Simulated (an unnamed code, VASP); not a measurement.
# Cross-check of AlPt3C between VASP and the unnamed code, part 2 of 2

One calculation is typed for both programs; each brings its own data sets. How far apart do they land? The cell is taken from a series of runs on this material, whose earlier steps may have relaxed, scaled, displaced or heated it; both programs get it as it stands.

VASP 6.6.1 and the unnamed code.

So far. Step 2 (VASP: single point, PBEsol, pair 1): The run ends at a pressure of 0.18 GPa, with forces up to 0.40 eV/Å. Step 3 (unnamed code: single point, PBEsol, pair 1): The run ends at a pressure of -0.03 GPa, with forces up to 0.40 eV/Å.

## 5. The unnamed code: single point, PBEsol, pair 2

Level of this step: the unnamed code beside VASP: Kohn-Sham DFT, plane waves, PBEsol (unnamed code).

A single point takes one fixed geometry, so differences don't come from the geometry; what else differs is listed under the comparison.

The cell is taken from a series of runs on this material, whose earlier steps may have relaxed, scaled, displaced or heated it; both programs get it as it stands.

Input file input.yaml:

```yaml
crystal:
  lattice:
    - [-4.1327502067, 0.0, 0.0]
    - [0.0, -4.1327502067, -4.1327502067]
    - [0.0, -4.1327502067, 4.1327502067]
  atoms:
    - { symbol: Al, position: [1.0, 1.0, 0.0] }
    - { symbol: Al, position: [1.0, 0.5, 0.5] }
    - { symbol: Pt, position: [0.0, 0.0, 0.5] }
    - { symbol: Pt, position: [0.0, 0.5, 0.0] }
    - { symbol: Pt, position: [0.5, 0.25, 0.75] }
    - { symbol: Pt, position: [0.5, 0.75, 0.25] }
    - { symbol: Pt, position: [0.5193575697, 0.25, 0.25] }
    - { symbol: Pt, position: [0.4806424303, 0.75, 0.75] }
    - { symbol: C, position: [0.5, 0.0, 0.5] }
    - { symbol: C, position: [0.5, 0.5, 0.0] }
kpoints:
  mp_grid: { grid: [10, 6, 6] }
hamiltonian:
  xc: pbesol
  pseudopotentials: { kind: paw, paw: { folder: soft_1 }, xc_functional: pbe }
scf:
  occupations: { method: methfessel_paxton, width: 0.2 }
output:
  forces: true
  stress: true
  eigenvalues: true
```

On the command line:

```
dft run input.yaml --threads 4 --pin off --max-ram 10240MiB --backend cpu --events-out ev --progress --plain --runs-dir out
```

Numbers of over 12 decimals in the logs are rounded to 6 here.

The log of the run:

```text
[...]
Crystal: 10 atoms, lattice volume = 141.172 Å³
Basis set: ecut = 420 eV, 2729 PW (Γ), exchange–correlation on 60×80×80 points (8 copies of the dense FFT grid, shifted against one another)
Bands: 74, of which v1, the nominal top of the filled ones, is band 61 counted from 1 (60 counted from 0)
Symmetry: 8 space group operations
[...]
k-points: 78 of 360
[...]
k-point 0: bands = [... 57 lower, 17.3561, 17.3812, 17.3976, 17.8758, 17.8762, 19.1627, 19.4509, 19.4686, ... 9 higher]
  k-point 1: bands = [... 57 lower, 17.2939, 17.5135, 17.5387, 17.8872, 18.0999, 19.0331, 19.2768, 19.6888, ... 9 higher]
  k-point 2: bands = [... 57 lower, 17.0618, 17.7864, 17.8939, 17.9608, 18.5149, 18.7547, 18.9553, 20.2977, ... 9 higher]
  k-point 77: bands = [... 57 lower, 16.6029, 17.8195, 17.8718, 17.8953, 17.8999, 19.3223, 19.4406, 20.4175, ... 9 higher]
[key lines of the parts left out:]
SCF converged after 8 iterations
Free energy (F): -75852.962035 eV
Fermi energy:    18.351059 eV
P = ⅓ Tr σ = -0.0549 GPa (-0.549 kbar)
```

It took 6.9 s on 4 threads of Intel Xeon Platinum 8488C (Sapphire Rapids), shared host; peak memory 0.96 GiB.

The run ends at a pressure of -0.05 GPa, with forces up to 0.74 eV/Å.

## 6. VASP: single point, PBEsol, pair 2

The same cell, functional, mesh and smearing now go to VASP, with its own data sets.

Input file INCAR:

```
SYSTEM = AlPt3C
PREC = Accurate
ENCUT = 600
EDIFF = 1E-06
NELM = 120
ISMEAR = 1
SIGMA = 0.2
LREAL = .FALSE.
ALGO = Normal
GGA = PS
NBANDS = 47
LASPH = .TRUE.
LORBIT = 11
LWAVE = .FALSE.
LCHARG = .FALSE.
ISIF = 2
GGA_COMPAT = .FALSE.
KPAR = 2
```

Input file POSCAR:

```
AlPt3C
1.0
   -4.1327502067      0.0000000000      0.0000000000
    0.0000000000     -4.1327502067     -4.1327502067
    0.0000000000     -4.1327502067      4.1327502067
Al Pt C
2 6 2
Direct
    0.0000000000      0.0000000000      0.0000000000
    0.0000000000      0.5000000000      0.5000000000
    0.0000000000      0.0000000000      0.5000000000
    0.0000000000      0.5000000000      0.0000000000
    0.5000000000      0.2500000000      0.7500000000
    0.5000000000      0.7500000000      0.2500000000
    0.5193575697      0.2500000000      0.2500000000
    0.4806424303      0.7500000000      0.7500000000
    0.5000000000      0.0000000000      0.5000000000
    0.5000000000      0.5000000000      0.0000000000
```

Input file KPOINTS:

```
Automatic mesh
0
Gamma
10 6 6
0 0 0
```

Potentials, in the order of the species: Al, Pt and C (PBE family, release 64).

On the command line:

```
mpirun -np 2 vasp_std
```

The log of the run:

```text
[banner, memory and clock lines left out]
running    2 mpi-ranks, on    1 nodes
[...]
[... a notice as in an earlier step ...]

 LDA part: xc-table for (Slater+PW92), standard interpolation
 POSCAR, INCAR and KPOINTS ok, starting setup
[...]
entering main loop
       N       E                     dE             d eps       ncg     rms          rms(c)
DAV:   1     0.461605849873E+03    0.46161E+03   -0.39189E+04  7332   0.165E+03
DAV:   2    -0.430005719926E+02   -0.50461E+03   -0.47933E+03  7962   0.330E+02
DAV:   3    -0.715799689850E+02   -0.28579E+02   -0.27566E+02  9167   0.695E+01
DAV:   4    -0.722475836992E+02   -0.66761E+00   -0.66493E+00  8259   0.113E+01
[...]
DAV:  11    -0.674460422695E+02    0.39585E-03   -0.18003E-03  8371   0.210E-01    0.575E-02
DAV:  12    -0.674460370260E+02    0.52435E-05   -0.15463E-04  8409   0.649E-02    0.183E-02
DAV:  13    -0.674460363712E+02    0.65482E-06   -0.78150E-06  8434   0.180E-02
   1 F= -.67446036E+02 E0= -.67446732E+02  d E =0.208689E-02
```

From OUTCAR (step 6):

```text
  Total        0.2027476      0.4105621     -0.2009695     -0.0000000      0.0000000      0.0000000
  in kB        2.3010114      4.6595289     -2.2808320     -0.0000000      0.0000000      0.0000000
  external PRESSURE =       1.5599027 kB  Pullay stress =       0.0000000 kB

 POSITION                                       TOTAL-FORCE (eV/Angst)
 -----------------------------------------------------------------------------------
      0.00000      0.00000      0.00000        -0.000000     -0.000000     -0.000000
      0.00000     -4.13275      0.00000        -0.000000     -0.000000     -0.000000
      0.00000     -2.06638      2.06638        -0.000000     -0.000000     -0.000000
      0.00000     -2.06638     -2.06638        -0.000000     -0.000000     -0.000000
     -2.06638     -4.13275      2.06638        -0.000000     -0.000000     -0.000000
     -2.06638     -4.13275     -2.06638        -0.000000     -0.000000     -0.000000
     -2.14638     -2.06638      0.00000        -0.746654     -0.000000     -0.000000
     -1.98638     -6.19913      0.00000         0.746654      0.000000      0.000000
     -2.06638     -2.06638      2.06638        -0.000000     -0.000000     -0.000000
     -2.06638     -2.06638     -2.06638        -0.000000     -0.000000     -0.000000
 -----------------------------------------------------------------------------------
    total drift:                               -0.000000     -0.000000      0.000000

  FREE ENERGIE OF THE ION-ELECTRON SYSTEM (eV)
  ---------------------------------------------------
  free  energy   TOTEN  =       -67.4460363712 eV

  energy  without entropy=      -67.4481232626  energy(sigma->0) =      -67.44673200

[... 2 parts as in an earlier step ...]

[... 1 further part left out ...]
[key lines of the parts left out:]
E-fermi :  10.3058
```

The run ends at a pressure of 0.16 GPa, with forces up to 0.75 eV/Å.

## 7. Comparison

What differs besides the data sets and the points named for the pairs above, as far as they apply: the data sets hold 122 valence electrons in the unnamed code (on its PAW soft_1 files) and 74 in VASP. Total energies have different zeros and are not compared.

Both answers:

```tsv
quantity	unnamed code	VASP	difference
pressure (GPa)	-0.05	0.16	-0.21
```

Forces (eV/Å; atoms numbered as in POSCAR):

```tsv
atom	unnamed code x, y, z	VASP x, y, z
Al1	0.000, 0.000, 0.000	0.000, 0.000, 0.000
Al2	0.000, 0.000, 0.000	0.000, 0.000, 0.000
Pt3	0.000, 0.000, 0.000	0.000, 0.000, 0.000
Pt4	0.000, 0.000, 0.000	0.000, 0.000, 0.000
Pt5	0.000, 0.000, 0.000	0.000, 0.000, 0.000
Pt6	0.000, 0.000, 0.000	0.000, 0.000, 0.000
Pt7	-0.743, 0.000, 0.000	-0.747, 0.000, 0.000
Pt8	0.743, 0.000, 0.000	0.747, 0.000, 0.000
C9	0.000, 0.000, 0.000	0.000, 0.000, 0.000
C10	0.000, 0.000, 0.000	0.000, 0.000, 0.000
```

The forces differ by 1.0 meV/Å r.m.s., which is 0.5 % of the r.m.s. force of 0.193 eV/Å (both taken over all components).

## 8. VASP: single point, PBEsol, pair 3

With cell and atoms fixed, the geometry can't cause a difference; cores, projectors, grids and the points listed under the comparison can.

INCAR is that of step 6.

Changes to POSCAR since step 6:

```diff
@@ -14,4 +14,4 @@
     0.5000000000      0.7500000000      0.2500000000
-    0.5193575697      0.2500000000      0.2500000000
-    0.4806424303      0.7500000000      0.7500000000
+    0.5338757469      0.2500000000      0.2500000000
+    0.4661242531      0.7500000000      0.7500000000
     0.5000000000      0.0000000000      0.5000000000
```

KPOINTS is that of step 6.

On the command line:

```
mpirun -np 2 vasp_std
```

The log of the run:

```text
[... set-up lines as in an earlier step ...]
 entering main loop
       N       E                     dE             d eps       ncg     rms          rms(c)
DAV:   1     0.461711777564E+03    0.46171E+03   -0.39192E+04  7332   0.165E+03
DAV:   2    -0.431782522319E+02   -0.50489E+03   -0.47983E+03  7979   0.330E+02
DAV:   3    -0.717222046223E+02   -0.28544E+02   -0.27515E+02  9129   0.694E+01
DAV:   4    -0.724045456885E+02   -0.68234E+00   -0.67945E+00  8353   0.114E+01
[...]
DAV:  12    -0.675575853038E+02    0.28551E-04   -0.38765E-04  8333   0.129E-01    0.386E-02
DAV:  13    -0.675575767899E+02    0.85139E-05   -0.45426E-05  8381   0.504E-02    0.126E-02
DAV:  14    -0.675575763701E+02    0.41971E-06   -0.40470E-06  7959   0.101E-02
   1 F= -.67557576E+02 E0= -.67557869E+02  d E =0.878337E-03
```

Hardware: 2 MPI ranks of AMD EPYC 9R14 (Zen 4), shared host.

From OUTCAR (step 8):

```text
  Total        0.4780593      0.6407744     -0.8119626      0.0000000      0.0000000      0.0000000
  in kB        5.4255639      7.2722413     -9.2150807      0.0000000      0.0000000      0.0000000
  external PRESSURE =       1.1609081 kB  Pullay stress =       0.0000000 kB

 POSITION                                       TOTAL-FORCE (eV/Angst)
 -----------------------------------------------------------------------------------
      0.00000      0.00000      0.00000         0.000000     -0.000000      0.000000
      0.00000     -4.13275      0.00000         0.000000     -0.000000      0.000000
      0.00000     -2.06638      2.06638         0.000000     -0.000000      0.000000
      0.00000     -2.06638     -2.06638         0.000000     -0.000000      0.000000
     -2.06638     -4.13275      2.06638         0.000000     -0.000000      0.000000
     -2.06638     -4.13275     -2.06638         0.000000     -0.000000      0.000000
     -2.20638     -2.06638      0.00000        -1.070992      0.000000      0.000000
     -1.92638     -6.19913      0.00000         1.070992      0.000000     -0.000000
     -2.06638     -2.06638      2.06638         0.000000     -0.000000      0.000000
     -2.06638     -2.06638     -2.06638         0.000000     -0.000000      0.000000
 -----------------------------------------------------------------------------------
    total drift:                               -0.000000     -0.000000      0.000000

  FREE ENERGIE OF THE ION-ELECTRON SYSTEM (eV)
  ---------------------------------------------------
  free  energy   TOTEN  =       -67.5575763701 eV

  energy  without entropy=      -67.5584547070  energy(sigma->0) =      -67.55786915

[... 2 parts as in an earlier step ...]

[... 1 further part left out ...]
[key lines of the parts left out:]
E-fermi :  10.3023
```

The run ends at a pressure of 0.12 GPa, with forces up to 1.1 eV/Å.

## 9. The unnamed code: single point, PBEsol, pair 3

The same cell, functional, mesh and smearing now go to the unnamed code, which takes its cutoff from its data sets.

The cell is taken from a series of runs on this material, whose earlier steps may have relaxed, scaled, displaced or heated it; both programs get it as it stands.

Changes to input.yaml since step 5:

```diff
@@ -12,4 +12,4 @@
     - { symbol: Pt, position: [0.5, 0.75, 0.25] }
-    - { symbol: Pt, position: [0.5193575697, 0.25, 0.25] }
-    - { symbol: Pt, position: [0.4806424303, 0.75, 0.75] }
+    - { symbol: Pt, position: [0.5338757469, 0.25, 0.25] }
+    - { symbol: Pt, position: [0.4661242531, 0.75, 0.75] }
     - { symbol: C, position: [0.5, 0.0, 0.5] }
```

On the command line:

```
dft run input.yaml --threads 4 --pin off --max-ram 10240MiB --backend cpu --events-out ev --progress --plain --runs-dir out
```

The log of the run:

```text
[...]
Crystal: 10 atoms, lattice volume = 141.172 Å³
Basis set: ecut = 420 eV, 2729 PW (Γ), exchange–correlation on 60×80×80 points (8 copies of the dense FFT grid, shifted against one another)
Bands: 74, of which v1, the nominal top of the filled ones, is band 61 counted from 1 (60 counted from 0)
Symmetry: 8 space group operations
[...]
k-points: 78 of 360
[...]
k-point 0: bands = [... 57 lower, 17.3233, 17.3577, 17.4027, 17.8423, 17.8432, 19.0094, 19.4835, 19.5353, ... 9 higher]
  k-point 1: bands = [... 57 lower, 17.2538, 17.4906, 17.5164, 17.8566, 18.0777, 18.9216, 19.3260, 19.7422, ... 9 higher]
  k-point 2: bands = [... 57 lower, 17.0307, 17.7610, 17.8464, 17.9437, 18.5175, 18.6906, 19.0009, 20.3198, ... 9 higher]
  k-point 77: bands = [... 57 lower, 16.6295, 17.7030, 17.8340, 17.8972, 17.9055, 19.2961, 19.6268, 20.3559, ... 9 higher]
[key lines of the parts left out:]
SCF converged after 8 iterations
Free energy (F): -75853.072959 eV
Fermi energy:    18.347064 eV
P = ⅓ Tr σ = -0.0839 GPa (-0.839 kbar)
```

The job ended after 6.8 s (4 threads of Intel Xeon Platinum 8488C (Sapphire Rapids), shared host; peak memory 0.96 GiB).

The run ends at a pressure of -0.08 GPa, with forces up to 1.1 eV/Å.

## 10. Comparison

What differs besides the data sets and the points named for the pairs above, as far as they apply: the data sets hold 122 valence electrons in the unnamed code (on its PAW soft_1 files) and 74 in VASP. Total energies have different zeros and are not compared.

Both answers:

```tsv
quantity	unnamed code	VASP	difference
pressure (GPa)	-0.08	0.12	-0.20
```

Forces (eV/Å; atoms numbered as in POSCAR):

```tsv
atom	unnamed code x, y, z	VASP x, y, z
Al1	0.000, 0.000, 0.000	0.000, 0.000, 0.000
Al2	0.000, 0.000, 0.000	0.000, 0.000, 0.000
Pt3	0.000, 0.000, 0.000	0.000, 0.000, 0.000
Pt4	0.000, 0.000, 0.000	0.000, 0.000, 0.000
Pt5	0.000, 0.000, 0.000	0.000, 0.000, 0.000
Pt6	0.000, 0.000, 0.000	0.000, 0.000, 0.000
Pt7	-1.066, 0.000, 0.000	-1.071, 0.000, 0.000
Pt8	1.066, 0.000, 0.000	1.071, 0.000, 0.000
C9	0.000, 0.000, 0.000	0.000, 0.000, 0.000
C10	0.000, 0.000, 0.000	0.000, 0.000, 0.000
```

The forces differ by 1.4 meV/Å r.m.s., which is 0.5 % of the r.m.s. force of 0.277 eV/Å (both taken over all components).

## 11. What came out

```yaml
r_m_s_force_difference_single_point_pbesol_pair_1: 0.53 meV/Å
r_m_s_force_difference_single_point_pbesol_pair_2: 1.0 meV/Å
r_m_s_force_difference_single_point_pbesol_pair_3: 0.51 % of the r.m.s. force
```

What this shows: The r.m.s. force difference is 0.51 % of the r.m.s. force (single point, PBEsol, pair 3), within the 3 % picked in this series as the mark of a large difference. The data sets hold unlike numbers of valence electrons (122 in the unnamed code and 74 in VASP), so part of the differences may come from the potentials. 5 further pairs of this series are not shown here. Such differences can come from data sets, numerical settings and the points named under the comparisons, not from the functional's error against experiment.

[Lines on the potential files, build, host, timing and source positions are cut from VASP's logs without a mark.]

[Logs are printed without paths, hosts, clocks, repeated set-up lines and the standing remarks that a program may print on its own settings, such as how far it seeks lower states.]

[Hosts, paths, dates, database ids (printed as entryN), source tags and the programs' standing remarks are cut or masked in the printed files.]

[VASP runs that did not converge can be left out without a line of their own.]
